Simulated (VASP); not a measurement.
# Hf7SnO15 (a cell with a defect) in VASP: a series of runs

The runs below take Hf7SnO15 (a cell with a defect) through single point, with PBE.

All numbers are computed with VASP 6.6.1; they aren't measurements. Logs are shortened: lines on timing, memory, paths and dates and some standing lists are left out, and cuts for length are marked.

### Step 1. The cell of the first run

The cell holds a defect, 23 atoms: a = 7.328 Å, b = 7.328 Å, c = 7.328 Å, α = 121.07°, β = 121.07°, γ = 88.16°.

### Step 2. Single point, PBE

Contents of INCAR:

```
PREC = Accurate ; ENCUT = 520
EDIFF = 1E-6 ; ISMEAR = -1
SIGMA = 0.01 ; LREAL = False
LASPH = True ; NELM = 120
ALGO = Normal ; ISIF = 2
LWAVE = False ; LCHARG = False
GGA = PE ; NBANDS = 104
GGA_COMPAT = False
```

Contents of KPOINTS:

```
regular mesh
0
Gamma
  1 1 1
```

Contents of POSCAR:

```
Hf7SnO15
1.0
   -3.6047748000      3.6047748000      5.2647067900
    3.6047748000     -3.6047748000      5.2647067900
    3.6047748000      3.6047748000     -5.2647067900
Hf Sn O
7 1 15
Direct
    0.0001708891     -0.0216240924      0.5183364020
   -0.0095065020      0.4961597604     -0.0342051881
    0.5160821767     -0.0189835645     -0.0331134416
   -0.0130442913     -0.0397598298     -0.0180830991
    0.0349436319      0.5111167898      0.5180567729
    0.5329380777     -0.0017495538      0.5067685504
    0.4941520614      0.4559726999     -0.0385333364
    0.4891791087      0.4544068949      0.4544184008
    0.1437396648      0.3637291354      0.7543224337
   -0.1447929781      0.9154817165      0.1647077926
    0.6449568898      0.8839327060      0.7412709942
    0.3523295279      0.0813637800      0.6982054746
    0.7112827488      0.3196813095      0.1712151339
    1.1516773791      0.2605602696      0.3259589198
    0.8612937401      0.5840216342      0.7046596919
    0.0421649312      0.6350824139      0.3203514960
    0.1569737613      0.8752197389      0.7943669602
    0.6421192321      0.3635202750      0.7688553804
    0.5821357317      1.1106118795      0.3229881378
    0.2258174886     -0.1989664674      0.1706077450
    0.4176362314      0.6332076730      0.7871530560
    0.9344480183      0.1498080180      0.8097034245
    0.6695335513      0.7512467002      0.3334714557
```

Potentials or basis: VASP PAW PBE potentials, release 64 (Hf_pv, Sn_d, O).

Launch:

```
cat potpaw_PBE.64/Hf_pv/POTCAR potpaw_PBE.64/Sn_d/POTCAR potpaw_PBE.64/O/POTCAR > POTCAR
mpirun -np 1 vasp_gam > vasp.out
```

OUTCAR:

```text
PREC = Accurate
   ENCUT = 520
   EDIFF = 1E-6
   ISMEAR = -1
   LREAL = False
   LASPH = True
   NELM = 120
   ISIF = 2
   GGA = PE

 ion  position               nearest neighbor table
   1  0.000  0.978  0.518-  10 2.00  12 2.13  22 2.15  23 2.24  17 2.26  16 2.27   9 2.31   6 3.38
                             5 3.42   3 3.49   4 3.52   2 3.54   7 3.58   2 3.72   3 3.77   7 3.77
   2  0.990  0.496  0.966-  16 2.05  20 2.08  15 2.08  18 2.11  22 2.12   9 2.19   4 3.34   8 3.51
                             6 3.51   5 3.52   1 3.54   7 3.64   7 3.71   8 3.72   1 3.72   6 3.83
   3  0.516  0.981  0.967-  19 2.03  21 2.10  11 2.12  13 2.15  17 2.19  12 2.20  10 2.33   4 3.40
                             1 3.49   5 3.50   7 3.50   6 3.50   8 3.57   8 3.66   1 3.77   6 3.83
   4  0.987  0.960  0.982-  14 1.99  11 2.05  10 2.15  17 2.16  22 2.22  15 2.24  20 2.32   2 3.34
                             3 3.40   5 3.48   6 3.50   1 3.52   8 3.66   8 3.68   6 3.74   5 3.76
   5  0.035  0.511  0.518-  13 2.09  16 2.09  14 2.14  17 2.17  15 2.18  21 2.28   9 2.29   1 3.42
                             7 3.47   4 3.48   3 3.50   2 3.52   8 3.58   4 3.76   7 3.77   8 3.79
   6  0.533  0.998  0.507-  20 2.01  19 2.07  11 2.08  23 2.17  18 2.18  12 2.25  22 2.40   1 3.38
                             7 3.44   4 3.50   3 3.50   2 3.51   8 3.54   4 3.74   7 3.79   8 3.81
   7  0.494  0.456  0.961-  18 2.04  23 2.06   9 2.09  21 2.14  13 2.20  12 2.23   6 3.44   5 3.47
                             3 3.50   1 3.58   8 3.64   2 3.64   8 3.69   2 3.71   5 3.77   1 3.77
   8  0.489  0.454  0.454-  15 2.22  14 2.34  19 2.41  18 2.42  21 2.43  11 2.56   2 3.51   6 3.54
                             3 3.57   5 3.58   7 3.64   3 3.66   4 3.66   4 3.68   7 3.69   2 3.72
   9  0.144  0.364  0.754-   7 2.09   2 2.19   5 2.29   1 2.31
  10  0.855  0.915  0.165-   1 2.00   4 2.15   3 2.33
  11  0.645  0.884  0.741-   4 2.05   6 2.08   3 2.12   8 2.56
  12  0.352  0.081  0.698-   1 2.13   3 2.20   7 2.23   6 2.25
  13  0.711  0.320  0.171-   5 2.09   3 2.15   7 2.20
  14  0.152  0.261  0.326-   4 1.99   5 2.14   8 2.34
  15  0.861  0.584  0.705-   2 2.08   5 2.18   8 2.22   4 2.24
  16  0.042  0.635  0.320-   2 2.05   5 2.09   1 2.27
  17  0.157  0.875  0.794-   4 2.16   5 2.17   3 2.19   1 2.26
  18  0.642  0.364  0.769-   7 2.04   2 2.11   6 2.18   8 2.42
  19  0.582  0.111  0.323-   3 2.03   6 2.07   8 2.41
  20  0.226  0.801  0.171-   6 2.01   2 2.08   4 2.32
  21  0.418  0.633  0.787-   3 2.10   7 2.14   5 2.28   8 2.43
  22  0.934  0.150  0.810-   2 2.12   1 2.15   4 2.22   6 2.40
  23  0.670  0.751  0.333-   7 2.06   6 2.17   1 2.24

  LATTYP: Found a body centered tetragonal cell.
 ALAT       =     7.2095496000
 C/A-ratio  =     1.4604814675

  Lattice vectors:

 A1 = (  -3.6047748000,   3.6047748000,   5.2647067900)
 A2 = (   3.6047748000,  -3.6047748000,   5.2647067900)
 A3 = (   3.6047748000,   3.6047748000,  -5.2647067900)

Analysis of symmetry for initial positions (statically):
=====================================================================
 Subroutine PRICEL returns:
[... 156 lines left out ...]
   ISMEAR =    -1;   SIGMA  =   0.01  broadening in eV -4-tet -1-fermi 0-gaus
   EFERMI_NEDOS =   21; number of points for ismear=-14 and -15
   IALGO  =     38    algorithm
   IMIX   =      4    mixing-type and parameters
     AMIX     =   0.40;   BMIX     =  1.00
     AMIX_MAG =   1.60;   BMIX_MAG =  1.00
  volume/ion in A,a.u.               =      11.90        80.29
  Fermi-wavevector in a.u.,A,eV,Ry     =   1.407757  2.660275 26.963759  1.981780
  Thomas-Fermi vector in A             =   2.529984
   LORBIT       =      0    0 simple, 1 ext, 2 COOP (PROOUT), +10 PAW based schemes
   GGA     = PE    functional components
   LHFCALC =     F    Hartree Fock is set to
   AEXX    =    0.0000 exact exchange contribution
   IVDW    =     0    specifies the selected vdW correction
   LEPSILON=     F    determine dielectric tensor
   LRPA    =     F    only Hartree local field effects (RPA)
 non-spin polarized calculation
  energy-cutoff  :      520.00
  volume of cell :      273.65
 maximum number of plane-waves:      3684
 NGX is ok and might be reduce to    54
   NGX = 27   NGY = 27   NGZ = 27

 number of electron     173.9999997 magnetization

 Free energy of the ion-electron system (eV)
  ---------------------------------------------------
  ext. energy  EPLUGINS =         0.00000000
  ---------------------------------------------------
  free energy    TOTEN  =      -222.50528830 eV

  energy without entropy =     -222.50528830  energy(sigma->0) =     -222.50528830

 E-fermi :   4.3396     XC(G=0): -11.4437

 val. band max:        4.0115634332   @ k =   0.0000   0.0000   0.0000
 cond. band min:       7.2196536517   @ k =   0.0000   0.0000   0.0000
 fundamental gap:      3.2080902185
 Fermi energy:         4.3396259331

 k-point     1 :       0.0000    0.0000    0.0000
  band No.  band energies     occupation
      1     -26.2210      2.00000
      2     -26.1545      2.00000
      3     -26.1389      2.00000
      4     -26.0991      2.00000
      5     -26.0789      2.00000
      6     -26.0491      2.00000
[... 91 lines left out ...]
     98       9.2062      0.00000
     99       9.2842      0.00000
 [bands above 99 left out]

------------------------ aborting loop because EDIFF is reached ----------------------------------------

  FORCE on cell =-STRESS in cart. coord.  units (eV):
  Direction    XX          YY          ZZ          XY          YZ          ZX
  --------------------------------------------------------------------------------------
  -------------------------------------------------------------------------------------
  Total       -3.4015167     -4.6634707      1.2835658     -4.1356439      1.1759504     -0.6966824
  in kB      -19.9155696    -27.3041952      7.5151604    -24.2138175      6.8850824     -4.0790118
  external PRESSURE =     -13.2348681 kB  Pullay stress =       0.0000000 kB

 VOLUME and BASIS-vectors are now :
 -----------------------------------------------------------------------------
  energy-cutoff  :      520.00
  volume of cell :      273.65
      direct lattice vectors                 reciprocal lattice vectors
    -3.604774800  3.604774800  5.264706790     0.000000000  0.138704920  0.094972051
     3.604774800 -3.604774800  5.264706790     0.138704920  0.000000000  0.094972051
     3.604774800  3.604774800 -5.264706790     0.138704920  0.138704920  0.000000000

 POSITION                                       TOTAL-FORCE (eV/Angst)
 -----------------------------------------------------------------------------------
      5.39469     -1.65772      2.42287        -0.023336      0.029365     -0.023262
      1.69951      5.26343      2.74217        -0.002409     -0.066770      0.038526
      5.16139      1.80943      2.79141        -0.041154      0.011647      0.039716
      3.44329      3.63589      5.08191        -0.021131     -0.032955     -0.056855
      3.58397      0.15098      0.14743        -0.009364     -0.024312      0.070670
      3.50413      0.14944      5.39327        -0.030249      0.016302      0.030471
[... 15 lines left out ...]
      0.09035      5.74725      1.44544        -0.033100     -0.026714      0.026273
      1.49665      0.90753      5.72436         0.005746     -0.060472      0.027093
 -----------------------------------------------------------------------------------
    total drift:                                0.000534     -0.000208      0.000260

  FREE ENERGIE OF THE ION-ELECTRON SYSTEM (eV)
  ---------------------------------------------------
  free  energy   TOTEN  =      -222.5052882959 eV

  energy  without entropy=     -222.5052882959  energy(sigma->0) =     -222.50528830
```

OSZICAR:

```text
N       E                     dE             d eps       ncg     rms          rms(c)
DAV:   1     0.236526751428E+04    0.23653E+04   -0.10565E+05   208   0.197E+03
DAV:   2     0.898521581446E+02   -0.22754E+04   -0.21628E+04   240   0.565E+02
DAV:   3    -0.246908406871E+03   -0.33676E+03   -0.32587E+03   224   0.189E+02
DAV:   4    -0.262953869502E+03   -0.16045E+02   -0.15896E+02   256   0.494E+01
DAV:   5    -0.263469043272E+03   -0.51517E+00   -0.51371E+00   264   0.810E+00    0.136E+02
DAV:   6    -0.222691886502E+03    0.40777E+02   -0.22542E+02   272   0.489E+01    0.113E+02
DAV:   7    -0.222572477165E+03    0.11941E+00   -0.17154E+01   256   0.147E+01    0.686E+01
DAV:   8    -0.222609862701E+03   -0.37386E-01   -0.14793E+00   256   0.505E+00    0.153E+01
DAV:   9    -0.222510200517E+03    0.99662E-01   -0.58743E-01   240   0.280E+00    0.462E+00
DAV:  10    -0.222506493562E+03    0.37070E-02   -0.57737E-02   272   0.922E-01    0.170E+00
DAV:  11    -0.222505087450E+03    0.14061E-02   -0.10501E-02   272   0.462E-01    0.993E-01
DAV:  12    -0.222505254975E+03   -0.16753E-03   -0.38907E-03   272   0.225E-01    0.133E-01
DAV:  13    -0.222505266940E+03   -0.11965E-04   -0.45829E-04   272   0.875E-02    0.100E-01
DAV:  14    -0.222505284319E+03   -0.17379E-04   -0.11704E-04   272   0.395E-02    0.376E-02
DAV:  15    -0.222505287930E+03   -0.36118E-05   -0.16648E-05   240   0.175E-02    0.116E-02
DAV:  16    -0.222505288296E+03   -0.36548E-06   -0.24495E-06   176   0.643E-03
   1 F= -.22250529E+03 E0= -.22250529E+03  d E =-.375530E-14
```

stdout:

```text
POSCAR found type information on POSCAR HfSnO
 POSCAR found :  3 types and      23 ions
 scaLAPACK will be used
 -----------------------------------------------------------------------------
|                                                                             |
|                                                                             |
|     You have a (more or less) 'large supercell' and for larger cells it     |
|     might be more efficient to use real-space projection operators.         |
|     Therefore, try LREAL= Auto in the INCAR file.                           |
|     Mind: For very accurate calculation, you might also keep the            |
|     reciprocal projection scheme (i.e. LREAL=.FALSE.).                      |
|                                                                             |
 -----------------------------------------------------------------------------

 LDA part: xc-table for (Slater+PW92), standard interpolation
 POSCAR, INCAR and KPOINTS ok, starting setup
 FFT: planning ... GRIDC
 FFT: planning ... GRID_SOFT
 FFT: planning ... GRID
 WAVECAR not read
 entering main loop
```

It took 2.2 min on 1 thread of Intel Xeon 8259CL, shared host; peak memory 0.41 GiB.

Results:

* Free energy: -222.5053 eV
* Pressure: -1.3 GPa
* Largest force: 0.178 eV/Å

Forces on the atoms (eV/Å):
```
Hf  -0.023  0.029 -0.023
Hf  -0.002 -0.067  0.039
Hf  -0.041  0.012  0.040
Hf  -0.021 -0.033 -0.057
Hf  -0.009 -0.024  0.071
Hf  -0.030  0.016  0.030
Hf  -0.073 -0.020  0.042
Sn  -0.005 -0.042  0.015
O    0.033  0.025  0.017
O    0.047  0.048  0.028
O    0.107  0.010  0.062
O    0.036  0.022 -0.017
O    0.001 -0.002 -0.014
O   -0.010 -0.109 -0.089
O    0.021  0.156  0.082
O   -0.013 -0.020 -0.049
O   -0.017 -0.026 -0.015
O    0.008  0.095 -0.071
O   -0.105  0.004 -0.068
O    0.023  0.023 -0.029
O    0.101 -0.009 -0.049
O   -0.033 -0.027  0.026
O    0.006 -0.060  0.027
```

Caveat: the k points lie up to 1.06 Å⁻¹ apart, too coarse for converged energies, forces and pressures; spin-orbit coupling is left out, which moves the levels of the heavy elements.

### Step 3. Single point, PBE

Contents of INCAR:

```
SYSTEM = Hf7SnO15
PREC = Accurate
ENCUT = 520
EDIFF = 1E-6
ISMEAR = -1
SIGMA = 0.01
LREAL = .False.
LASPH = .True.
NELM = 120
ALGO = Normal
ISIF = 2
LWAVE = .False.
LCHARG = .False.
GGA = PE
NBANDS = 104
NELECT = 172.0
GGA_COMPAT = .False.
```

Contents of KPOINTS:

```
regular mesh
0
Gamma
  1 1 1
  0 0 0
```

Contents of POSCAR:

```
Hf7SnO15
1.0
   -3.6047748000      3.6047748000      5.2647067900
    3.6047748000     -3.6047748000      5.2647067900
    3.6047748000      3.6047748000     -5.2647067900
Hf Sn O
7 1 15
Direct
   -0.0495684871     -0.0302462015      0.4571645754
    0.0068955625      0.4812881511     -0.0429136034
    0.4921831067     -0.0385464965     -0.0624613541
   -0.0117360131      0.0024461098     -0.0440745637
   -0.0053919339      0.4668749641      0.4728224134
    0.4761657882     -0.0478316564      0.4588558479
    0.4908219085      0.4929875019     -0.0334500692
    0.4507228006      0.4840422819      0.4807422683
    0.1228580946      0.3279468230      0.7152855317
    0.1458611158      0.8303963219      0.3342700398
    0.6211295476      0.8259637371      0.7157473310
    0.5164806536      0.1854943960      0.8478266806
    0.3905242836      0.5862549086      0.2238550602
    0.8522812199      0.1208495450      0.2241960351
    1.0057668595      0.6809108379      0.8241254191
    0.0953489082      0.3913590752      0.2223098436
    0.1828193198      0.9999372112      0.8232868302
    0.6895402055      0.5045474320      0.8274949916
    0.5918764669      0.8848187708      0.2150042675
    0.3379851549      0.1469011292      0.3182330441
    0.3350919867      0.6145854520      0.7184321426
    0.8325840832      0.1189513860      0.7214279957
    0.8061565006      0.6315005457      0.3350278444
```

Potentials or basis: VASP PAW PBE potentials, release 64 (Hf_pv, Sn_d, O).

Launch:

```
cat potpaw_PBE.64/Hf_pv/POTCAR potpaw_PBE.64/Sn_d/POTCAR potpaw_PBE.64/O/POTCAR > POTCAR
mpirun -np 1 vasp_gam > vasp.out
```

Wall time 1.9 min (1 thread of Intel Xeon 8259CL, shared host); peak memory 0.41 GiB.

The run converged. Its results:

| Quantity | Value |
| --- | --- |
| Free energy | -231.7191 eV |
| Largest force | 0.179 eV/Å |

Forces in eV/Å, atoms in the order of the input:
```
Hf   0.041  0.020 -0.048
Hf  -0.006  0.003  0.017
Hf  -0.111 -0.009  0.014
Hf  -0.070 -0.046  0.091
Hf  -0.018  0.088  0.084
Hf  -0.007  0.028 -0.013
Hf   0.017  0.019  0.033
Sn  -0.025  0.006  0.024
O    0.030 -0.024 -0.023
O    0.019  0.000  0.025
O    0.154 -0.012  0.090
O    0.034 -0.022 -0.032
O   -0.011 -0.122  0.113
O    0.043 -0.032 -0.005
O    0.000 -0.002 -0.022
O   -0.007 -0.122 -0.072
O   -0.007  0.012 -0.035
O    0.002  0.155 -0.040
O   -0.011  0.035  0.016
O   -0.111  0.026 -0.127
O    0.128 -0.015 -0.087
O   -0.037  0.023 -0.017
O   -0.048 -0.008  0.014
```

Levels at points of the mesh, in eV from the Fermi level:
| k point | band 83 | band 84 | band 85 | band 86 | band 87 | band 88 | band 89 | band 90 |
| --- | --- | --- | --- | --- | --- | --- | --- | --- |
| (0.00, 0.00, 0.00) | -1.01 | -0.74 | -0.63 | -0.34 | 1.67 | 3.64 | 4.20 | 4.44 |

Caveat: the k points lie up to 1.06 Å⁻¹ apart, too coarse for converged energies, forces and pressures; the cell carries a net charge on a neutralising background, which shifts energy and pressure; the cell is charged against a uniform background, so pressure and absolute levels hang on convention; spin-orbit coupling is left out, which moves the levels of the heavy elements.

### Step 4. Single point, PBE

Contents of INCAR:

```
PREC     = Accurate       # precision mode
ENCUT    = 520            # plane-wave cutoff, eV
EDIFF    = 1E-6           # SCF threshold, eV
ISMEAR   = -1             # smearing method
SIGMA    = 0.01           # smearing width, eV
LREAL    = F              # projectors in reciprocal space
LASPH    = T              # aspherical terms in the spheres
NELM     = 120            # most SCF steps
ALGO     = Normal         # electronic algorithm
ISIF     = 2              # what is computed and relaxed
LWAVE    = F              # write WAVECAR
LCHARG   = T              # write CHGCAR
GGA      = PE             # functional
LELF     = T              # ELF
LVHAR    = T            
NELECT   = 172.0        
NBANDS   = 104            # bands
GGA_COMPAT= F
```

Contents of KPOINTS:

```
Automatic mesh
0
Gamma
  1 1 1
```

Contents of POSCAR:

```
Hf7SnO15
1.0
   -3.6047748000      3.6047748000      5.2647067900
    3.6047748000     -3.6047748000      5.2647067900
    3.6047748000      3.6047748000     -5.2647067900
Hf Sn O
7 1 15
Direct
   -0.0419569098     -0.0252783771      0.4669511871
   -0.0065977881      0.4906968118     -0.0433737117
    0.4942222532     -0.0210392606     -0.0469611412
   -0.0202016047      0.0043548239     -0.0478252673
   -0.0371275317      0.4657638090      0.4611961921
    0.4791856083     -0.0043093488      0.4883316843
    0.4958849602      0.5056245304     -0.0440072228
    0.4523591051      0.4676437020      0.4719519230
    0.1639244282      0.3558151747      0.7876632156
    0.1644230182      0.8054633741      0.3304176097
    0.6055952864      0.8135685923      0.6812145159
    0.5350990751      0.1939795065      0.8510458111
    0.6231491437      0.3276671807      0.3129066536
    0.8880174358      0.1025403157      0.2328024491
    1.0042309048      0.6844885738      0.8229387910
    0.1043542853      0.3887073377      0.2085242171
    0.1840827824      0.9985528347      0.8210034505
    0.6769164300      0.4892035158      0.8131001118
    0.5840526799      0.8734462300      0.2158197816
    0.3045873900      0.1409356285      0.3244134160
    0.3298267775      0.6147677298      0.7123722256
    0.8370551117      0.1193885154      0.7120109215
    0.8194638560      0.6445261719      0.3220250703
```

Launch:

```
cat potpaw_PBE.64/Hf_pv/POTCAR potpaw_PBE.64/Sn_d/POTCAR potpaw_PBE.64/O/POTCAR > POTCAR
mpirun -np 1 vasp_gam > vasp.out
```

Wall time 1.8 min (1 thread of Intel Xeon 8259CL, shared host); peak memory 0.41 GiB.

It converged, with:

| Property | Result |
| --- | --- |
| Free energy | -231.8699 eV |
| Largest force | 0.201 eV/Å |

Forces on the atoms (eV/Å):
```
Hf   0.020  0.035 -0.130
Hf  -0.014 -0.053 -0.023
Hf   0.047 -0.056  0.000
Hf  -0.030  0.025  0.095
Hf   0.056 -0.048 -0.012
Hf   0.102  0.029 -0.005
Hf  -0.098  0.001  0.122
Sn   0.003  0.010  0.002
O    0.063  0.004  0.013
O   -0.022 -0.020  0.051
O    0.126 -0.015  0.112
O   -0.026 -0.076 -0.020
O   -0.146  0.064  0.123
O    0.027 -0.009  0.000
O    0.000 -0.027 -0.022
O   -0.040 -0.149 -0.041
O   -0.021 -0.002 -0.006
O    0.050  0.168 -0.064
O   -0.049  0.012  0.011
O   -0.114  0.054 -0.123
O    0.094  0.032 -0.075
O   -0.026  0.011 -0.021
O   -0.002  0.008  0.016
```

Levels at points of the mesh, in eV from the Fermi level:
| k point | band 82 | band 83 | band 84 | band 85 | band 86 | band 87 | band 88 | band 89 | band 90 | band 91 |
| --- | --- | --- | --- | --- | --- | --- | --- | --- | --- | --- |
| (0.00, 0.00, 0.00) | -0.82 | -0.68 | -0.64 | -0.28 | -0.25 | 2.75 | 3.82 | 4.37 | 4.40 | 4.63 |

Caveat: the k points lie up to 1.06 Å⁻¹ apart, too coarse for converged energies, forces and pressures; the cell carries a net charge on a neutralising background, which shifts energy and pressure; the cell is charged against a uniform background, so pressure and absolute levels hang on convention; spin-orbit coupling is left out, which moves the levels of the heavy elements.

(Part 1 of 2 ends here.)
